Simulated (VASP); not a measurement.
# Band-edge properties of CuCl (R3m), part 6 of 9

Wanted: where the band edges of CuCl lie, how heavy the carriers are and how strain moves the gap. The start is a computed cell from the Materials Project.

VASP 6.6.1, plane waves and PAW; the level of theory is named at each step.

So far, least gap on mesh and path (eV): step 3 (bands on a dense mesh, LDA) 0.439; step 5 (bands with spin-orbit coupling, LDA, spin-orbit coupling) 0.383; step 8 (bands on the mesh of the strain series, LDA) 0.438.

**10. Bands of the strained cell, strain hydrostatic -0.5 %**

Level of this step: LDA; plane waves and PAW (Cu, Cl) (VASP).

The gap is read at the strained, relaxed geometry.

The input, INCAR:

```
SYSTEM = CuCl
PREC = Accurate
ENCUT = 400
EDIFF = 1E-06
NELM = 100
ISMEAR = 0
SIGMA = 0.02
LREAL = .FALSE.
ALGO = Normal
GGA = CA
NBANDS = 21
LASPH = .TRUE.
LORBIT = 11
LWAVE = .FALSE.
LCHARG = .FALSE.
KPAR = 4
ISIF = 2
```

The input, POSCAR:

```
CuCl
1.0
    1.9075732498      1.1013379286      3.0532172000
   -1.9075732498      1.1013379286      3.0532172000
    0.0000000000     -2.2026758581      3.0532172000
Cu Cl
1 1
Direct
    0.9896649830      0.9896649830      0.9896649830
    0.2433350170      0.2433350170      0.2433350170
```

The input, KPOINTS:

```
Automatic mesh
0
Gamma
10 10 10
0 0 0
```

The input, KPOINTS_OPT:

```
Line mode
16
Line-mode
Reciprocal
  0.00000000   0.00000000   0.00000000 GAMMA
  0.50000000   0.00000000   0.00000000 L

  0.50000000   0.00000000   0.00000000 L
  0.50000000   0.25340969  -0.25340969 B1

  0.74659031   0.50000000   0.25340969 B
  0.50000000   0.50000000   0.50000000 Z

  0.50000000   0.50000000   0.50000000 Z
  0.00000000   0.00000000   0.00000000 GAMMA

  0.00000000   0.00000000   0.00000000 GAMMA
  0.37670484   0.00000000  -0.37670484 X

  0.62329516   0.37670484   0.00000000 Q
  0.50000000   0.50000000   0.00000000 F

  0.50000000   0.50000000   0.00000000 F
  0.62329516   0.62329516   0.25340969 P1

  0.62329516   0.62329516   0.25340969 P1
  0.50000000   0.50000000   0.50000000 Z

  0.50000000   0.00000000   0.00000000 L
  0.74659031   0.37670484   0.37670484 P
```

Potentials, in the order of the species: Cu and Cl (LDA family, release 64).

Command:

```
mpirun -np 4 vasp_std
```

Output:

```text
[... set-up lines as in an earlier step ...]
 entering main loop
       N       E                     dE             d eps       ncg     rms          rms(c)
DAV:   1     0.110489214726E+03    0.11049E+03   -0.67469E+03  5089   0.888E+02
DAV:   2     0.186379112434E+01   -0.10863E+03   -0.95425E+02  5204   0.218E+02
DAV:   3    -0.779277214008E+01   -0.96566E+01   -0.94341E+01  5957   0.657E+01
DAV:   4    -0.799214722474E+01   -0.19938E+00   -0.19896E+00  5901   0.890E+00
DAV:   5    -0.799693962260E+01   -0.47924E-02   -0.47920E-02  6462   0.155E+00    0.580E+00
DAV:   6    -0.787490215161E+01    0.12204E+00   -0.12866E+00  5791   0.285E+01    0.347E+00
DAV:   7    -0.776110261388E+01    0.11380E+00   -0.39734E-01  5707   0.161E+01    0.194E+00
DAV:   8    -0.775489571006E+01    0.62069E-02   -0.12742E-02  7159   0.934E-01    0.435E-01
DAV:   9    -0.775396568948E+01    0.93002E-03   -0.22905E-03  6447   0.118E+00    0.440E-02
DAV:  10    -0.775397344864E+01   -0.77592E-05   -0.31067E-04  7051   0.244E-01    0.226E-02
DAV:  11    -0.775397776923E+01   -0.43206E-05   -0.12979E-05  7076   0.295E-02    0.107E-02
DAV:  12    -0.775397757401E+01    0.19522E-06   -0.16904E-07  3697   0.888E-03
   1 F= -.77539776E+01 E0= -.77539776E+01  d E =-.104615E-49
 Start KPOINTS_OPT (optional k-point list driver)
k-point batch [1-116\144]
       N       E                     dE             ncg
DAV:   1     0.127990719688E+05   -0.41001E+05     5181
DAV:   2     0.112481377170E+03   -0.12687E+05     5301
DAV:   3    -0.103968557189E+04   -0.11522E+04     5895
DAV:   4    -0.106352969257E+04   -0.23844E+02     5795
DAV:   5    -0.106409584249E+04   -0.56615E+00     6405
DAV:   6    -0.106411411908E+04   -0.18277E-01     6120
DAV:   7    -0.106411496331E+04   -0.84423E-03     6476
DAV:   8    -0.106411499889E+04   -0.35580E-04     5075
DAV:   9    -0.106411500028E+04   -0.13896E-05     3892
DAV:  10    -0.106411500057E+04   -0.28890E-06     3796
k-point batch [117-144\144]
       N       E                     dE             ncg
DAV:   1     0.461949808762E+05   -0.12406E+05     1237
DAV:   2     0.431344497925E+05   -0.30605E+04     1237
DAV:   3     0.428664566661E+05   -0.26799E+03     1427
DAV:   4     0.428607378762E+05   -0.57188E+01     1409
DAV:   5     0.428605992423E+05   -0.13863E+00     1545
DAV:   6     0.428605948432E+05   -0.43990E-02     1504
DAV:   7     0.428605946934E+05   -0.14980E-03     1574
DAV:   8     0.428605946874E+05   -0.60527E-05     1229
DAV:   9     0.428605946871E+05   -0.24021E-06      953
```

Wall time 90 s (4 MPI ranks of AMD EPYC 7R43, shared host); peak memory 0.67 GiB; 5.8 min of CPU time.

OUTCAR, selected parts (step 10):

```text
   NELECT =      18.0000    total number of electrons

 E-fermi :   4.0373

 k-point     1 :       0.0000    0.0000    0.0000
  band No.  band energies     occupation
    ...
      5       2.1852      2.00000
      6       2.1852      2.00000
      7       3.8067      2.00000
      8       3.8330      2.00000
      9       3.8330      2.00000
     10       4.3006      0.00000
     11      10.4338      0.00000
     12      10.4338      0.00000
     13      10.7395      0.00000
     14      15.7039      0.00000
    ...

  Total       -1.3562810     -1.3562810     -1.1257023      0.0000000      0.0000000     -0.0000000
  in kB      -56.4611217    -56.4611217    -46.8622751      0.0000000      0.0000000     -0.0000000
  external PRESSURE =     -53.2615061 kB  Pullay stress =       0.0000000 kB

 POSITION                                       TOTAL-FORCE (eV/Angst)
 -----------------------------------------------------------------------------------
      0.00000     -0.00000      9.06499         0.000000      0.000000     -0.001671
      0.00000     -0.00000      2.22886         0.000000     -0.000000      0.001671
 -----------------------------------------------------------------------------------
    total drift:                               -0.000000      0.000000     -0.000671

  FREE ENERGIE OF THE ION-ELECTRON SYSTEM (eV)
  ---------------------------------------------------
  free  energy   TOTEN  =        -7.7539775740 eV

  energy  without entropy=       -7.7539775740  energy(sigma->0) =       -7.75397757

[... 9 parts as in an earlier step ...]

[... 8 further parts left out ...]
```

This step gave:

```yaml
scf_cycles: 12
bands: 21
fermi_energy: 4.037 eV
pressure: -5.326 GPa
least_gap_on_mesh_and_path: 0.4676 eV
least_direct_gap_on_mesh_and_path: 0.4676 eV
```

Electronic bands along the path, in eV, zero at the valence-band top; v1 is the highest filled band, c1 the lowest empty one:

| point | v4 | v3 | v2 | v1 | c1 | c2 | c3 | c4 |
| --- | --- | --- | --- | --- | --- | --- | --- | --- |
| Γ | -1.65 | -0.03 | 0.00 | 0.00 | 0.47 | 6.60 | 6.60 | 6.91 |
| 0.53 of the way | -1.65 | -1.02 | -0.34 | -0.31 | 2.30 | 6.00 | 7.22 | 7.34 |
| L | -1.57 | -1.52 | -0.66 | -0.59 | 2.87 | 6.76 | 7.19 | 7.20 |
| 0.47 of the way | -1.62 | -1.47 | -1.02 | -0.73 | 4.10 | 5.64 | 7.04 | 8.25 |
| B1 | -1.75 | -1.46 | -1.25 | -0.89 | 4.98 | 5.37 | 7.36 | 7.76 |
| jump to B | -1.75 | -1.46 | -1.25 | -0.89 | 4.98 | 5.37 | 7.36 | 7.76 |
| 0.47 of the way | -1.61 | -1.43 | -1.04 | -0.78 | 4.18 | 5.43 | 7.03 | 8.31 |
| Z | -1.56 | -1.49 | -0.61 | -0.61 | 2.74 | 6.90 | 7.01 | 7.01 |
| 0.47 of the way | -1.65 | -0.98 | -0.31 | -0.31 | 2.26 | 6.08 | 7.14 | 7.14 |
| Γ | -1.65 | -0.03 | 0.00 | 0.00 | 0.47 | 6.60 | 6.60 | 6.91 |
| 0.47 of the way | -1.61 | -0.97 | -0.77 | -0.25 | 2.82 | 5.92 | 6.80 | 7.54 |
| X | -1.57 | -1.50 | -1.16 | -0.98 | 4.20 | 5.09 | 8.04 | 9.34 |
| jump to Q | -1.57 | -1.50 | -1.16 | -0.98 | 4.20 | 5.09 | 8.04 | 9.34 |
| 0.47 of the way | -1.58 | -1.50 | -1.17 | -1.13 | 3.66 | 4.67 | 8.48 | 10.31 |
| F | -1.53 | -1.45 | -1.24 | -1.22 | 3.30 | 4.48 | 8.73 | 11.04 |
| 0.53 of the way | -1.56 | -1.50 | -1.15 | -1.15 | 3.60 | 4.77 | 8.46 | 10.21 |
| P1 | -1.58 | -1.47 | -1.14 | -0.98 | 4.06 | 5.27 | 7.97 | 9.21 |
| 0.53 of the way | -1.59 | -1.45 | -0.90 | -0.73 | 3.65 | 5.73 | 7.35 | 7.66 |
| Z | -1.56 | -1.49 | -0.61 | -0.61 | 2.74 | 6.90 | 7.01 | 7.01 |
| jump to L | -1.57 | -1.52 | -0.66 | -0.59 | 2.87 | 6.76 | 7.19 | 7.20 |
| 0.47 of the way | -1.61 | -1.48 | -0.87 | -0.76 | 3.81 | 5.78 | 7.25 | 7.84 |
| P | -1.58 | -1.47 | -1.14 | -0.98 | 4.06 | 5.27 | 7.97 | 9.21 |

Of the projections kept (Cu, Cl), the largest for each band there; the rest of the weight can lie on other orbitals:

| point | v4 | v3 | v2 | v1 | c1 | c2 | c3 | c4 |
| --- | --- | --- | --- | --- | --- | --- | --- | --- |
| Γ | Cu 1.00 | Cu 0.77 | Cu 0.78 | Cu 0.78 | Cu 0.59 | Cu 0.99 | Cu 0.99 | Cu 1.00 |
| L | Cu 1.00 | Cu 0.99 | Cu 0.85 | Cu 0.84 | Cu 0.75 | Cl 0.72 | Cu 0.94 | Cu 0.92 |
| B1 | Cu 0.99 | Cu 1.00 | Cu 0.99 | Cu 0.94 | Cu 0.60 | Cu 0.62 | Cu 0.76 | Cu 0.54 |
| B | Cu 0.99 | Cu 1.00 | Cu 0.99 | Cu 0.94 | Cu 0.60 | Cu 0.62 | Cu 0.76 | Cu 0.54 |
| Z | Cu 1.00 | Cu 0.99 | Cu 0.85 | Cu 0.85 | Cu 0.77 | Cl 0.72 | Cu 0.94 | Cu 0.94 |
| Γ | Cu 1.00 | Cu 0.77 | Cu 0.78 | Cu 0.78 | Cu 0.59 | Cu 0.99 | Cu 0.99 | Cu 1.00 |

Between step 8 and this run (strain hydrostatic -0.5 %) the value for the least gap on mesh and path moves from 0.438 eV to 0.468 eV.

**11. Strained cell, atoms relaxed, strain hydrostatic 0.5 %**

Changes to INCAR since step 10:

```diff
@@ -10,3 +10,3 @@
 GGA = CA
-NBANDS = 21
+NBANDS = 15
 LASPH = .TRUE.
@@ -16,2 +16,5 @@
 KPAR = 4
+IBRION = 2
+NSW = 30
 ISIF = 2
+EDIFFG = -0.003
```

The input, POSCAR:

```
CuCl
1.0
    1.9267448402      1.1124066514      3.0839028000
   -1.9267448402      1.1124066514      3.0839028000
    0.0000000000     -2.2248133039      3.0839028000
Cu Cl
1 1
Direct
    0.9896649830      0.9896649830      0.9896649830
    0.2433350170      0.2433350170      0.2433350170
```

KPOINTS is that of step 10.

Command:

```
mpirun -np 4 vasp_std
```

Output:

```text
[... set-up lines as in an earlier step ...]
 entering main loop
       N       E                     dE             d eps       ncg     rms          rms(c)
DAV:   1     0.102721901189E+03    0.10272E+03   -0.72428E+03  3511   0.124E+03
DAV:   2     0.229197291724E-01   -0.10270E+03   -0.93780E+02  3746   0.246E+02
DAV:   3    -0.773213518323E+01   -0.77551E+01   -0.76469E+01  4510   0.743E+01
DAV:   4    -0.793498582407E+01   -0.20285E+00   -0.20268E+00  4140   0.118E+01
[...]
DAV:  11    -0.771327278341E+01   -0.62013E-05   -0.25342E-05  5563   0.647E-02    0.100E-02
DAV:  12    -0.771327099165E+01    0.17918E-05   -0.29536E-06  5241   0.231E-02    0.533E-03
DAV:  13    -0.771327086643E+01    0.12523E-06   -0.93591E-07  2769   0.196E-02
   1 F= -.77132709E+01 E0= -.77132709E+01  d E =-.771327E+01
[...]
N       E                     dE             d eps       ncg     rms          rms(c)
DAV:   1    -0.771327150034E+01   -0.50869E-06   -0.23093E-04  3795   0.107E-01    0.259E-03
DAV:   2    -0.771327212274E+01   -0.62240E-06   -0.67574E-06  5132   0.228E-02
   2 F= -.77132721E+01 E0= -.77132721E+01  d E =-.125632E-05
[...]
trial-energy change:   -0.000001  1 .order   -0.000001   -0.000001   -0.000001
 step:   4.0000(harm=  4.5077)  dis= 0.00071  next Energy=    -7.713274 (dE=-0.296E-05)
 reached required accuracy - stopping structural energy minimisation
```

The job ended after 48 s (4 MPI ranks; peak memory 0.52 GiB; 3 min of CPU time).

OUTCAR, selected parts (step 11):

```text
  Total       -1.6973530     -1.6973530     -1.4610621      0.0000000      0.0000000      0.0000000
  in kB      -68.5714021    -68.5714021    -59.0254807      0.0000000      0.0000000      0.0000000
  external PRESSURE =     -65.3894283 kB  Pullay stress =       0.0000000 kB

 POSITION                                       TOTAL-FORCE (eV/Angst)
 -----------------------------------------------------------------------------------
      0.00000     -0.00000      9.15627         0.000000     -0.000000      0.002869
      0.00000     -0.00000      2.25109         0.000000      0.000000     -0.002869
 -----------------------------------------------------------------------------------
    total drift:                               -0.000000      0.000000     -0.000041

  FREE ENERGIE OF THE ION-ELECTRON SYSTEM (eV)
  ---------------------------------------------------
  free  energy   TOTEN  =        -7.7132721227 eV

  energy  without entropy=       -7.7132721227  energy(sigma->0) =       -7.71327212

[... 2 parts as in an earlier step ...]

[... 2 further parts left out ...]
[key lines of the parts left out:]
E-fermi :   3.6774
```

Hardly anything moved in the relaxation; the energy changed by under 0.2 meV an atom.

**12. Bands of the strained cell, strain hydrostatic 0.5 %**

Changes to INCAR since step 11:

```diff
@@ -10,3 +10,3 @@
 GGA = CA
-NBANDS = 15
+NBANDS = 21
 LASPH = .TRUE.
@@ -16,5 +16,2 @@
 KPAR = 4
-IBRION = 2
-NSW = 30
 ISIF = 2
-EDIFFG = -0.003
```

The input, POSCAR:

```
CuCl
1.0
    1.9267448402      1.1124066514      3.0839028000
   -1.9267448402      1.1124066514      3.0839028000
    0.0000000000     -2.2248133039      3.0839028000
Cu Cl
1 1
Direct
    0.9896842062      0.9896842062      0.9896842062
    0.2433157938      0.2433157938      0.2433157938
```

KPOINTS is that of step 11.

KPOINTS_OPT is that of step 10.

Command:

```
mpirun -np 4 vasp_std
```

Output:

```text
[... set-up lines as in an earlier step ...]
 entering main loop
       N       E                     dE             d eps       ncg     rms          rms(c)
DAV:   1     0.110143833598E+03    0.11014E+03   -0.67447E+03  5102   0.881E+02
DAV:   2     0.202334478840E+01   -0.10812E+03   -0.95192E+02  5273   0.217E+02
DAV:   3    -0.773584964452E+01   -0.97592E+01   -0.95339E+01  5958   0.658E+01
DAV:   4    -0.793910299590E+01   -0.20325E+00   -0.20279E+00  5911   0.899E+00
[...]
DAV:  10    -0.771326789376E+01   -0.85939E-05   -0.29772E-04  7116   0.241E-01    0.219E-02
DAV:  11    -0.771327234874E+01   -0.44550E-05   -0.12504E-05  6753   0.261E-02    0.914E-03
DAV:  12    -0.771327213447E+01    0.21427E-06   -0.15400E-07  3875   0.989E-03
   1 F= -.77132721E+01 E0= -.77132721E+01  d E =-.147707E-20
 Start KPOINTS_OPT (optional k-point list driver)
k-point batch [1-116\144]
       N       E                     dE             ncg
DAV:   1     0.122213585737E+05   -0.40681E+05     5195
DAV:   2    -0.312579088532E+03   -0.12534E+05     5256
DAV:   3    -0.145503497255E+04   -0.11425E+04     5963
DAV:   4    -0.147984897682E+04   -0.24814E+02     5740
[...]
DAV:   8    -0.148046553911E+04   -0.26963E-04     4814
DAV:   9    -0.148046554034E+04   -0.12266E-05     3944
DAV:  10    -0.148046554057E+04   -0.23664E-06     3691
k-point batch [117-144\144]
       N       E                     dE             ncg
DAV:   1     0.466481641436E+05   -0.12124E+05     1272
DAV:   2     0.436366771825E+05   -0.30115E+04     1246
DAV:   3     0.433617565706E+05   -0.27492E+03     1431
DAV:   4     0.433557782335E+05   -0.59783E+01     1452
DAV:   5     0.433556415352E+05   -0.13670E+00     1537
DAV:   6     0.433556374582E+05   -0.40769E-02     1472
DAV:   7     0.433556372753E+05   -0.18291E-03     1612
DAV:   8     0.433556372709E+05   -0.44593E-05     1189
DAV:   9     0.433556372708E+05   -0.12213E-06      953
```

Wall time 93 s (4 MPI ranks); peak memory 0.74 GiB; 6.1 min of CPU time.

Parts of OUTCAR (step 12):

```text
  Total       -1.7160891     -1.7160891     -1.4808873      0.0000000      0.0000000      0.0000000
  in kB      -69.3283249    -69.3283248    -59.8264020      0.0000000      0.0000000      0.0000000
  external PRESSURE =     -66.1610172 kB  Pullay stress =       0.0000000 kB

 POSITION                                       TOTAL-FORCE (eV/Angst)
 -----------------------------------------------------------------------------------
      0.00000     -0.00000      9.15627         0.000000     -0.000000      0.003334
      0.00000     -0.00000      2.25109         0.000000      0.000000     -0.003334
 -----------------------------------------------------------------------------------
    total drift:                               -0.000000      0.000000      0.000043

  FREE ENERGIE OF THE ION-ELECTRON SYSTEM (eV)
  ---------------------------------------------------
  free  energy   TOTEN  =        -7.7132721345 eV

  energy  without entropy=       -7.7132721345  energy(sigma->0) =       -7.71327213

[... 2 parts as in an earlier step ...]

[... 1 further part left out ...]
[key lines of the parts left out:]
E-fermi :   3.6500
```

Electronic bands along the path, in eV, zero at the valence-band top; v1 is the highest filled band, c1 the lowest empty one:

```csv
point,v4,v3,v2,v1,c1,c2,c3,c4
Γ,-1.55,-0.03,0.00,0.00,0.41,6.61,6.61,6.90
0.47 of the way,-1.55,-0.83,-0.26,-0.24,1.99,5.96,7.15,7.29
L,-1.47,-1.43,-0.62,-0.56,2.82,6.63,7.18,7.19
0.47 of the way,-1.52,-1.38,-0.95,-0.69,4.01,5.62,6.95,8.19
B1,-1.64,-1.37,-1.17,-0.83,4.95,5.23,7.29,7.73
jump to B,-1.64,-1.37,-1.17,-0.83,4.95,5.23,7.29,7.73
0.53 of the way,-1.50,-1.35,-0.91,-0.70,3.83,5.57,7.00,8.00
Z,-1.47,-1.39,-0.57,-0.57,2.69,6.78,7.00,7.00
0.47 of the way,-1.55,-0.92,-0.29,-0.29,2.19,6.03,7.13,7.13
Γ,-1.55,-0.03,0.00,0.00,0.41,6.61,6.61,6.90
0.47 of the way,-1.51,-0.91,-0.72,-0.24,2.72,5.88,6.79,7.52
X,-1.47,-1.40,-1.09,-0.91,4.20,4.99,7.94,9.25
jump to Q,-1.47,-1.40,-1.09,-0.91,4.20,4.99,7.94,9.25
0.47 of the way,-1.48,-1.40,-1.10,-1.06,3.68,4.60,8.35,10.16
F,-1.44,-1.36,-1.15,-1.14,3.32,4.42,8.57,10.83
0.53 of the way,-1.47,-1.41,-1.08,-1.07,3.62,4.70,8.33,10.07
P1,-1.48,-1.38,-1.07,-0.92,4.05,5.17,7.88,9.12
0.47 of the way,-1.49,-1.35,-0.89,-0.71,3.76,5.57,7.25,7.80
Z,-1.47,-1.39,-0.57,-0.57,2.69,6.78,7.00,7.00
jump to L,-1.47,-1.43,-0.62,-0.56,2.82,6.63,7.18,7.19
0.47 of the way,-1.51,-1.38,-0.82,-0.71,3.73,5.75,7.15,7.81
P,-1.48,-1.38,-1.07,-0.92,4.05,5.17,7.88,9.12
```

Of the projections kept (Cu, Cl), the largest for each band there; the rest of the weight can lie on other orbitals:

```
point       v4       v3       v2       v1       c1       c2       c3       c4
    Γ  Cu 1.00  Cu 0.78  Cu 0.79  Cu 0.79  Cu 0.60  Cu 0.99  Cu 0.99  Cu 1.00
    L  Cu 1.00  Cu 0.99  Cu 0.86  Cu 0.85  Cu 0.75  Cl 0.72  Cu 0.94  Cu 0.93
   B1  Cu 0.99  Cu 1.00  Cu 0.99  Cu 0.94  Cu 0.60  Cu 0.62  Cu 0.76  Cu 0.51
    B  Cu 0.99  Cu 1.00  Cu 0.99  Cu 0.94  Cu 0.60  Cu 0.62  Cu 0.76  Cu 0.51
    Z  Cu 1.00  Cu 0.99  Cu 0.86  Cu 0.86  Cu 0.77  Cl 0.72  Cu 0.94  Cu 0.94
    Γ  Cu 1.00  Cu 0.78  Cu 0.79  Cu 0.79  Cu 0.60  Cu 0.99  Cu 0.99  Cu 1.00
```

Between step 8 and this run (strain hydrostatic 0.5 %) the value for the least gap on mesh and path moves from 0.438 eV to 0.411 eV.

**13. Strained cell, atoms relaxed, strain along x -0.5 %**

Changes to INCAR since step 12:

```diff
@@ -10,3 +10,3 @@
 GGA = CA
-NBANDS = 21
+NBANDS = 15
 LASPH = .TRUE.
@@ -16,2 +16,5 @@
 KPAR = 4
+IBRION = 2
+NSW = 30
 ISIF = 2
+EDIFFG = -0.003
```

The input, POSCAR:

```
CuCl
1.0
    1.9075732498      1.1068722900      3.0685600000
   -1.9075732498      1.1068722900      3.0685600000
    0.0000000000     -2.2137445810      3.0685600000
Cu Cl
1 1
Direct
    0.9896649830      0.9896649830      0.9896649830
    0.2433350170      0.2433350170      0.2433350170
```

KPOINTS is that of step 12.

Command:

```
mpirun -np 4 vasp_std
```

Output:

```text
[... set-up lines as in an earlier step ...]
 entering main loop
       N       E                     dE             d eps       ncg     rms          rms(c)
DAV:   1     0.102499354634E+03    0.10250E+03   -0.72215E+03  8530   0.124E+03
DAV:   2    -0.256449537021E-01   -0.10252E+03   -0.93870E+02  9146   0.248E+02
DAV:   3    -0.776955759122E+01   -0.77439E+01   -0.76321E+01 11037   0.746E+01
DAV:   4    -0.797162628981E+01   -0.20207E+00   -0.20192E+00  9977   0.118E+01
[...]
DAV:  11    -0.774184973318E+01   -0.61056E-05   -0.27113E-05 13614   0.707E-02    0.103E-02
DAV:  12    -0.774184787793E+01    0.18553E-05   -0.32037E-06 12897   0.229E-02    0.579E-03
DAV:  13    -0.774184769982E+01    0.17811E-06   -0.94758E-07  6654   0.217E-02
   1 F= -.77418477E+01 E0= -.77418477E+01  d E =-.774185E+01
[...]
2 F= -.77418583E+01 E0= -.77418583E+01  d E =-.105924E-04
[...]
3 F= -.77418809E+01 E0= -.77418809E+01  d E =-.331587E-04
[...]
4 F= -.77418819E+01 E0= -.77418819E+01  d E =-.341902E-04
[...]
5 F= -.77418887E+01 E0= -.77418887E+01  d E =-.410133E-04
[...]
reached required accuracy - stopping structural energy minimisation
```

The job ended after 3.2 min (4 MPI ranks; peak memory 0.75 GiB).

From OUTCAR (step 13):

```text
  Total       -1.4297679     -1.4785556     -1.2523124      0.0000000      0.0084144      0.0000000
  in kB      -58.9266171    -60.9373608    -51.6129477      0.0000000      0.3467911      0.0000000
  external PRESSURE =     -57.1589752 kB  Pullay stress =       0.0000000 kB

 POSITION                                       TOTAL-FORCE (eV/Angst)
 -----------------------------------------------------------------------------------
      0.00000      0.00309      9.11262         0.000000      0.000199      0.000104
      0.00000     -0.00309      2.23798         0.000000     -0.000199     -0.000104
 -----------------------------------------------------------------------------------
    total drift:                               -0.000000      0.000573     -0.000113

  FREE ENERGIE OF THE ION-ELECTRON SYSTEM (eV)
  ---------------------------------------------------
  free  energy   TOTEN  =        -7.7418887132 eV

  energy  without entropy=       -7.7418887132  energy(sigma->0) =       -7.74188871

[... 1 part as in an earlier step ...]

[... 3 further parts left out ...]
[key lines of the parts left out:]
E-fermi :   3.8849
```

The run keeps the 2 symmetry operations of its start, so it cannot find a distortion of lower symmetry.

Hardly anything moved in the relaxation; the energy changed by under 0.2 meV an atom.

(Part 6 of 9 ends here.)

[Lines on the potential files, build, host, timing and source positions are cut from VASP's logs without a mark.]

[Logs are printed without paths, hosts, clocks, repeated set-up lines and the standing remarks that a program may print on its own settings, such as how far it seeks lower states.]

[Hosts, paths, dates, database ids (printed as entryN), source tags and the programs' standing remarks are cut or masked in the printed files.]

[In band tables of VASP the shares of atoms and orbitals are scaled to a sum of 1 inside the atoms' spheres.]

[Gaps and slopes under strain along one axis are those of the sampled path and mesh points; where strain splits equal valleys, another of them can be the edge.]
